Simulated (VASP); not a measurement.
# YIr2 (Fd-3m) in VASP: notebook

YIr2 is run at these levels: r2SCAN; tasks: single point.

All numbers are computed with VASP 6.6.1; they aren't measurements. Logs are shortened: lines on timing, memory, paths and dates and some standing lists are left out, and cuts for length are marked.

## (1) The cell of the first run

The structure is cubic, space group Fd-3m (No. 227). Conventional cell: a = 7.576 Å, b = 7.576 Å, c = 7.576 Å, α = 90.00°, β = 90.00°, γ = 90.00°. Within 4.1 Å of Y (site symmetry -43m) lie 12 Ir at 3.14 Å and 4 Y at 3.28 Å. Ir (site symmetry -3m) has 6 Ir at 2.68 Å and 6 Y at 3.14 Å within 3.5 Å.

## (2) Single point, r2SCAN

POSCAR reads:

```
YIr2
1.0
    0.0000000000      3.7878755674      3.7878755674
    3.7878755674      0.0000000000      3.7878755674
    3.7878755674      3.7878755674      0.0000000000
Y Ir
2 4
Direct
    0.5000000000      0.5000000000      0.5000000000
    0.7500000000      0.7500000000      0.7500000000
    0.1250000000      0.1250000000      0.1250000000
    0.6250000000      0.1250000000      0.1250000000
    0.1250000000      0.1250000000      0.6250000000
    0.1250000000      0.6250000000      0.1250000000
```

INCAR.step1 reads:

```
SYSTEM = YIr2
ALGO     = Normal         ! electronic algorithm
EDIFF    = 1E-4           ! SCF threshold, eV
ENCUT    = 520            ! plane-wave cutoff, eV
GGA      = PE             ! functional
ISMEAR   = 0              ! smearing method
LASPH    = .TRUE.         ! aspherical terms in the spheres
LCHARG   = .FALSE.        ! write CHGCAR
LREAL    = .FALSE.        ! projectors in reciprocal space
LWAVE    = .TRUE.         ! write WAVECAR
NBANDS   = 38             ! bands
NELM     = 80             ! most SCF steps
PREC     = Accurate       ! precision mode
SIGMA    = 0.1            ! smearing width, eV
```

INCAR.step2 reads:

```
SYSTEM = YIr2
ALGO     = Normal         ! electronic algorithm
EDIFF    = 1E-6           ! SCF threshold, eV
ENCUT    = 520            ! plane-wave cutoff, eV
ISIF     = 2              ! what is computed and relaxed
ISMEAR   = 0              ! smearing method
ISTART   = 1            
LASPH    = .TRUE.         ! aspherical terms in the spheres
LCHARG   = .TRUE.         ! write CHGCAR
LELF     = .TRUE.         ! ELF
LMIXTAU  = .TRUE.       
LREAL    = .FALSE.        ! projectors in reciprocal space
LVHAR    = .TRUE.       
LWAVE    = .FALSE.        ! write WAVECAR
METAGGA  = R2SCAN         ! meta-GGA
NBANDS   = 38             ! bands
NELM     = 80             ! most SCF steps
PREC     = Accurate       ! precision mode
SIGMA    = 0.1            ! smearing width, eV
```

KPOINTS reads:

```
k-points
0
G
  8 8 8
  0 0 0
```

Potentials or basis: VASP PAW PBE potentials, release 64 (Y_sv, Ir).

Command:

```bash
cat potpaw_PBE.64/Y_sv/POTCAR potpaw_PBE.64/Ir/POTCAR > POTCAR
cp INCAR.step1 INCAR
mpirun -np 1 vasp_std > vasp.out
cp INCAR.step2 INCAR
mpirun -np 1 vasp_std > vasp.out
```

OUTCAR:

```text
SYSTEM = YIr2
   EDIFF = 1E-6
   ENCUT = 520
   ISIF = 2
   ISMEAR = 0
   ISTART = 1
   LASPH = .TRUE.
   LREAL = .FALSE.
   METAGGA = R2SCAN
   NELM = 80
   PREC = Accurate

 ion  position               nearest neighbor table
   1  0.500  0.500  0.500-   3 3.14   5 3.14   3 3.14   5 3.14   4 3.14   6 3.14   4 3.14   6 3.14
                             6 3.14   3 3.14   5 3.14   4 3.14   2 3.28   2 3.28   2 3.28   2 3.28
   2  0.750  0.750  0.750-   4 3.14   6 3.14   4 3.14   6 3.14   3 3.14   5 3.14   3 3.14   5 3.14
                             3 3.14   5 3.14   4 3.14   6 3.14   1 3.28   1 3.28   1 3.28   1 3.28
   3  0.125  0.125  0.125-   4 2.68   5 2.68   6 2.68   5 2.68   6 2.68   4 2.68   1 3.14   2 3.14
                             1 3.14   2 3.14   1 3.14   2 3.14
   4  0.625  0.125  0.125-   3 2.68   5 2.68   6 2.68   3 2.68   5 2.68   6 2.68   2 3.14   2 3.14
                             1 3.14   1 3.14   2 3.14   1 3.14
   5  0.125  0.125  0.625-   3 2.68   3 2.68   4 2.68   6 2.68   6 2.68   4 2.68   1 3.14   2 3.14
                             1 3.14   2 3.14   1 3.14   2 3.14
   6  0.125  0.625  0.125-   3 2.68   5 2.68   3 2.68   4 2.68   5 2.68   4 2.68   2 3.14   2 3.14
                             1 3.14   1 3.14   1 3.14   2 3.14

  LATTYP: Found a face centered cubic cell.
 ALAT       =     7.5757511348

  Lattice vectors:

 A1 = (   0.0000000000,   3.7878755674,   3.7878755674)
 A2 = (   3.7878755674,   0.0000000000,   3.7878755674)
 A3 = (   3.7878755674,   3.7878755674,   0.0000000000)

Analysis of symmetry for initial positions (statically):
=====================================================================
 Subroutine PRICEL returns:
 Original cell was already a primitive cell.

 Routine SETGRP: Setting up the symmetry group for a
 face centered cubic supercell.

 Subroutine GETGRP returns: Found 48 space group operations
 (whereof 24 operations were pure point group operations)
 out of a pool of 48 trial point group operations.

The static configuration has the point symmetry T_d .
 The point group associated with its full space group is O_h .

Analysis of symmetry for dynamics (positions and initial velocities):
=====================================================================
 Subroutine PRICEL returns:
 Original cell was already a primitive cell.

 Routine SETGRP: Setting up the symmetry group for a
 face centered cubic supercell.

 Subroutine GETGRP returns: Found 48 space group operations
 (whereof 24 operations were pure point group operations)
 out of a pool of 48 trial point group operations.

[... 113 lines left out ...]
   IBRION =     -1    ionic relax: 0-MD 1-quasi-New 2-CG
   NFREE  =      0    steps in history (QN), initial steepest desc. (CG)
   ISIF   =      2    stress and relaxation
   ISYM   =      2    0-nonsym 1-usesym 2-fastsym
   POTIM  = 0.5000    time-step for ionic-motion
   TEBEG  =    0.0;   TEEND  =   0.0 temperature during run
   PSTRESS=    0.0 pullay stress
   NELECT =      58.0000    total number of electrons
   NUPDOWN=      -1.0000    fix difference up-down
   EMIN   =  10.00;   EMAX   =-10.00  energy-range for DOS
   EFERMI =   0.00;   METHOD = LEGACY
   ISMEAR =     0;   SIGMA  =   0.10  broadening in eV -4-tet -1-fermi 0-gaus
   EFERMI_NEDOS =   21; number of points for ismear=-14 and -15
   IALGO  =     38    algorithm
   IMIX   =      4    mixing-type and parameters
     AMIX     =   0.40;   BMIX     =  1.00
     AMIX_MAG =   1.60;   BMIX_MAG =  1.00
  volume/ion in A,a.u.               =      18.12       122.25
  Fermi-wavevector in a.u.,A,eV,Ry     =   1.327838  2.509250 23.989167  1.763154
  Thomas-Fermi vector in A             =   2.457121
   LORBIT       =      0    0 simple, 1 ext, 2 COOP (PROOUT), +10 PAW based schemes
   METAGGA = R2SCAN    functional components
   LHFCALC =     F    Hartree Fock is set to
   AEXX    =    0.0000 exact exchange contribution
   IVDW    =     0    specifies the selected vdW correction
   LEPSILON=     F    determine dielectric tensor
   LRPA    =     F    only Hartree local field effects (RPA)
 non-spin polarized calculation
 Gauss-broadening in eV      SIGMA  =   0.10
  energy-cutoff  :      520.00
  volume of cell :      108.70
 maximum number of plane-waves:      2954
   NGX = 19   NGY = 19   NGZ = 19

 number of electron      58.0000005 magnetization

 Free energy of the ion-electron system (eV)
  ---------------------------------------------------
  ext. energy  EPLUGINS =         0.00000000
  ---------------------------------------------------
  free energy    TOTEN  =      -255.44384962 eV

  energy without entropy =     -255.43087273  energy(sigma->0) =     -255.43736117

 E-fermi :   6.9677     XC(G=0): -13.2790

 val. band max:        6.9539498931   @ k =   0.0000   0.0000   0.0000
 cond. band min:       6.9975670698   @ k =   0.1250   0.1250   0.0000
 fundamental gap:      0.0436171767
 Fermi energy:         6.9677176856

 k-point     1 :       0.0000    0.0000    0.0000
  band No.  band energies     occupation
      1     -36.9788      2.00000
      2     -36.8482      2.00000
      3     -16.4971      2.00000
      4     -16.4971      2.00000
      5     -16.4971      2.00000
      6     -16.1451      2.00000
[... 973 lines left out ...]
     37      10.4320      0.00000
     38      10.7304      0.00000

 [... further k-points ...]

------------------------ aborting loop because EDIFF is reached ----------------------------------------

  FORCE on cell =-STRESS in cart. coord.  units (eV):
  Direction    XX          YY          ZZ          XY          YZ          ZX
  --------------------------------------------------------------------------------------
  -------------------------------------------------------------------------------------
  Total       -1.5396419     -1.5396419     -1.5396419      0.0000000      0.0000000     -0.0000000
  in kB      -22.6941123    -22.6941123    -22.6941123      0.0000000      0.0000000     -0.0000000
  external PRESSURE =     -22.6941123 kB  Pullay stress =       0.0000000 kB

 VOLUME and BASIS-vectors are now :
 -----------------------------------------------------------------------------
  energy-cutoff  :      520.00
  volume of cell :      108.70
      direct lattice vectors                 reciprocal lattice vectors
     0.000000000  3.787875567  3.787875567    -0.132000112  0.132000112  0.132000112
     3.787875567  0.000000000  3.787875567     0.132000112 -0.132000112  0.132000112
     3.787875567  3.787875567  0.000000000     0.132000112  0.132000112 -0.132000112

 POSITION                                       TOTAL-FORCE (eV/Angst)
 -----------------------------------------------------------------------------------
      3.78788      3.78788      3.78788         0.000000      0.000000      0.000000
      5.68181      5.68181      5.68181         0.000000     -0.000000     -0.000000
      0.94697      0.94697      0.94697        -0.000000     -0.000000     -0.000000
      0.94697      2.84091      2.84091        -0.000000     -0.000000     -0.000000
      2.84091      2.84091      0.94697        -0.000000      0.000000     -0.000000
      2.84091      0.94697      2.84091        -0.000000      0.000000     -0.000000
 -----------------------------------------------------------------------------------
    total drift:                               -0.000000     -0.000000      0.000000

  FREE ENERGIE OF THE ION-ELECTRON SYSTEM (eV)
  ---------------------------------------------------
  free  energy   TOTEN  =      -255.4438496193 eV

  energy  without entropy=     -255.4308727269  energy(sigma->0) =     -255.43736117
```

OUTCAR.step1:

```text
SYSTEM = YIr2
   EDIFF = 1E-4
   ENCUT = 520
   GGA = PE
   ISMEAR = 0
   LASPH = .TRUE.
   LREAL = .FALSE.
   NELM = 80
[... 1226 lines left out ...]
      0.94697      2.84091      2.84091        -0.000000      0.000000      0.000000
      2.84091      2.84091      0.94697        -0.000000      0.000000      0.000000
      2.84091      0.94697      2.84091        -0.000000      0.000000     -0.000000
 -----------------------------------------------------------------------------------
    total drift:                               -0.000000     -0.000000      0.000000

  FREE ENERGIE OF THE ION-ELECTRON SYSTEM (eV)
  ---------------------------------------------------
  free  energy   TOTEN  =       -53.1712114612 eV

  energy  without entropy=      -53.1573649930  energy(sigma->0) =      -53.16428823
```

OSZICAR.step1:

```text
N       E                     dE             d eps       ncg     rms          rms(c)
DAV:   1     0.548416481989E+03    0.54842E+03   -0.26568E+04  2204   0.152E+03
DAV:   2    -0.104399649291E+02   -0.55886E+03   -0.53788E+03  2210   0.471E+02
DAV:   3    -0.522137083410E+02   -0.41774E+02   -0.39434E+02  3294   0.111E+02
DAV:   4    -0.557475790263E+02   -0.35339E+01   -0.34990E+01  3534   0.265E+01
DAV:   5    -0.558109011318E+02   -0.63322E-01   -0.63289E-01  2894   0.307E+00    0.569E+01
DAV:   6    -0.538722409157E+02    0.19387E+01   -0.58362E+00  2830   0.171E+01    0.258E+01
DAV:   7    -0.534979452829E+02    0.37430E+00   -0.32193E+00  3282   0.824E+00    0.196E+01
DAV:   8    -0.531769106284E+02    0.32103E+00   -0.15934E+00  3298   0.819E+00    0.469E+00
DAV:   9    -0.531753256607E+02    0.15850E-02   -0.82903E-02  2834   0.200E+00    0.142E+00
DAV:  10    -0.531710885680E+02    0.42371E-02   -0.14636E-02  3002   0.503E-01    0.197E-01
DAV:  11    -0.531712500866E+02   -0.16152E-03   -0.15450E-03  2832   0.255E-01    0.223E-01
DAV:  12    -0.531712114612E+02    0.38625E-04   -0.76797E-05  1592   0.636E-02
   1 F= -.53171211E+02 E0= -.53164288E+02  d E =-.138465E-01
```

Run time: 7.3 min. Hardware: 1 thread of Intel Xeon Platinum 8559C (Emerald Rapids), shared host; peak memory 0.33 GiB.

Results:

- Free energy: -255.4438 eV
- Pressure: -2.3 GPa
- Band gap on the k mesh: zero (bands 29 and 30 overlap by 0.59 eV)

Levels at points of the mesh, in eV from the Fermi level:
```
           k point  band 26  band 27  band 28  band 29  band 30  band 31  band 32  band 33
(0.00, 0.00, 0.00)    -0.67    -0.65    -0.65    -0.01    -0.01    -0.01     1.14     2.34
(0.50, 0.00, 0.00)    -0.82    -0.82    -0.29    -0.29     1.16     1.20     1.20     1.79
(0.50, 0.50, 0.00)    -2.54    -0.62    -0.62    -0.52    -0.52     0.72     0.72     2.72
```

Caveat: the PAW data sets were made with another functional, which shifts forces and pressure a little; spin-orbit coupling is left out, which moves the levels of the heavy elements.

## (3) Single point, r2SCAN

This run uses another cell than the first one, of 14.83 Å³/atom.

Edit POSCAR of step 2 so:

```diff
@@ -2,5 +2,5 @@
 1.0
-    0.0000000000      3.7878755674      3.7878755674
-    3.7878755674      0.0000000000      3.7878755674
-    3.7878755674      3.7878755674      0.0000000000
+    0.0000000000      3.5436170104      3.5436170104
+    3.5436170104      0.0000000000      3.5436170104
+    3.5436170104      3.5436170104      0.0000000000
 Y Ir
```

INCAR.step1 reads:

```
SYSTEM = YIr2
PREC = Accurate
ENCUT = 520
ISMEAR = 0
SIGMA = 0.1
LREAL = .False.
LASPH = .True.
NELM = 60
NBANDS = 38
GGA = PE
ALGO = Normal
EDIFF = 1E-4
LWAVE = .True.
LCHARG = .False.
```

INCAR.step2 reads:

```
SYSTEM = YIr2
PREC = Accurate
ENCUT = 520
EDIFF = 1E-7
ISMEAR = 0
SIGMA = 0.1
LREAL = .False.
LASPH = .True.
NELM = 60
ALGO = Normal
ISIF = 2
LWAVE = .False.
LCHARG = .False.
METAGGA = R2SCAN
LMIXTAU = .True.
NBANDS = 38
ISTART = 1
```

KPOINTS reads:

```
Automatic mesh
0
Gamma
  10 10 10
  0 0 0
```

Potentials or basis: VASP PAW PBE potentials, release 64 (Y_sv, Ir).

Command:

```bash
cat potpaw_PBE.64/Y_sv/POTCAR potpaw_PBE.64/Ir/POTCAR > POTCAR
cp INCAR.step1 INCAR
mpirun -np 1 vasp_std > vasp.out
cp INCAR.step2 INCAR
mpirun -np 1 vasp_std > vasp.out
```

OUTCAR:

```text
SYSTEM = YIr2
   PREC = Accurate
   ENCUT = 520
   EDIFF = 1E-7
   ISMEAR = 0
   LREAL = .False.
   LASPH = .True.
   NELM = 60
   ISIF = 2
   METAGGA = R2SCAN
   ISTART = 1

 ion  position               nearest neighbor table
   1  0.500  0.500  0.500-   5 2.94   6 2.94   4 2.94   5 2.94   4 2.94   6 2.94   3 2.94   3 2.94
                             3 2.94   4 2.94   5 2.94   6 2.94   2 3.07   2 3.07   2 3.07   2 3.07
   2  0.750  0.750  0.750-   4 2.94   6 2.94   4 2.94   5 2.94   5 2.94   6 2.94   3 2.94   3 2.94
                             3 2.94   4 2.94   5 2.94   6 2.94   1 3.07   1 3.07   1 3.07   1 3.07
   3  0.125  0.125  0.125-   4 2.51   5 2.51   6 2.51   5 2.51   6 2.51   4 2.51   1 2.94   2 2.94
                             1 2.94   2 2.94   1 2.94   2 2.94
   4  0.625  0.125  0.125-   3 2.51   5 2.51   6 2.51   3 2.51   5 2.51   6 2.51   2 2.94   1 2.94
                             2 2.94   1 2.94   1 2.94   2 2.94
   5  0.125  0.125  0.625-   3 2.51   3 2.51   4 2.51   6 2.51   6 2.51   4 2.51   1 2.94   2 2.94
                             1 2.94   2 2.94   1 2.94   2 2.94
   6  0.125  0.625  0.125-   3 2.51   5 2.51   3 2.51   4 2.51   5 2.51   4 2.51   1 2.94   2 2.94
                             1 2.94   2 2.94   1 2.94   2 2.94

  LATTYP: Found a face centered cubic cell.
 ALAT       =     7.0872340208

  Lattice vectors:
[... 198 lines left out ...]
  band No.  band energies     occupation
      1     -34.1158      2.00000
      2     -33.8226      2.00000
      3     -13.9139      2.00000
      4     -13.9139      2.00000
      5     -13.9139      2.00000
      6     -13.2489      2.00000
[... 973 lines left out ...]
     37      14.1568      0.00000
     38      14.8770      0.00000

 [... further k-points ...]

------------------------ aborting loop because EDIFF is reached ----------------------------------------

  FORCE on cell =-STRESS in cart. coord.  units (eV):
  Direction    XX          YY          ZZ          XY          YZ          ZX
  --------------------------------------------------------------------------------------
  -------------------------------------------------------------------------------------
  Total       34.5367530     34.5367530     34.5367530      0.0000000      0.0000000      0.0000000
  in kB      621.7585383    621.7585383    621.7585383      0.0000000      0.0000000      0.0000000
  external PRESSURE =     621.7585383 kB  Pullay stress =       0.0000000 kB

 VOLUME and BASIS-vectors are now :
 -----------------------------------------------------------------------------
  energy-cutoff  :      520.00
  volume of cell :       89.00
      direct lattice vectors                 reciprocal lattice vectors
     0.000000000  3.543617010  3.543617010    -0.141098770  0.141098770  0.141098770
     3.543617010  0.000000000  3.543617010     0.141098770 -0.141098770  0.141098770
     3.543617010  3.543617010  0.000000000     0.141098770  0.141098770 -0.141098770

 POSITION                                       TOTAL-FORCE (eV/Angst)
 -----------------------------------------------------------------------------------
      3.54362      3.54362      3.54362        -0.000000      0.000000     -0.000000
      5.31543      5.31543      5.31543         0.000000      0.000000      0.000000
      0.88590      0.88590      0.88590         0.000000     -0.000000     -0.000000
      0.88590      2.65771      2.65771         0.000000     -0.000000     -0.000000
      2.65771      2.65771      0.88590         0.000000     -0.000000     -0.000000
      2.65771      0.88590      2.65771         0.000000     -0.000000     -0.000000
 -----------------------------------------------------------------------------------
    total drift:                               -0.000000     -0.000000      0.000000

  FREE ENERGIE OF THE ION-ELECTRON SYSTEM (eV)
  ---------------------------------------------------
  free  energy   TOTEN  =      -252.4220235271 eV

  energy  without entropy=     -252.4102599419  energy(sigma->0) =     -252.41614173
```

Wall time 11 min (1 thread of Intel Xeon Platinum 8559C (Emerald Rapids), shared host); peak memory 0.36 GiB.

Results:

| Property | Result |
| --- | --- |
| Free energy | -252.4220 eV |
| Pressure | 62.2 GPa |
| Band gap on the k mesh | zero (bands 29 and 30 overlap by 0.82 eV) |

Levels at points of the mesh, in eV from the Fermi level:
| k point | band 26 | band 27 | band 28 | band 29 | band 30 | band 31 | band 32 | band 33 |
| --- | --- | --- | --- | --- | --- | --- | --- | --- |
| (0.00, 0.00, 0.00) | -0.86 | -0.84 | -0.84 | 0.02 | 0.02 | 0.02 | 1.67 | 3.31 |
| (0.50, 0.00, 0.00) | -1.07 | -1.07 | -0.30 | -0.30 | 1.09 | 1.09 | 1.47 | 2.07 |
| (0.50, 0.50, 0.00) | -3.06 | -0.82 | -0.82 | -0.68 | -0.68 | 0.89 | 0.89 | 3.15 |

Caveat: the cell stands under pressure; the PAW data sets were made with another functional, which shifts forces and pressure a little; spin-orbit coupling is left out, which moves the levels of the heavy elements.

The gap in the log of VASP goes by the Fermi energy; the results here count the filled bands.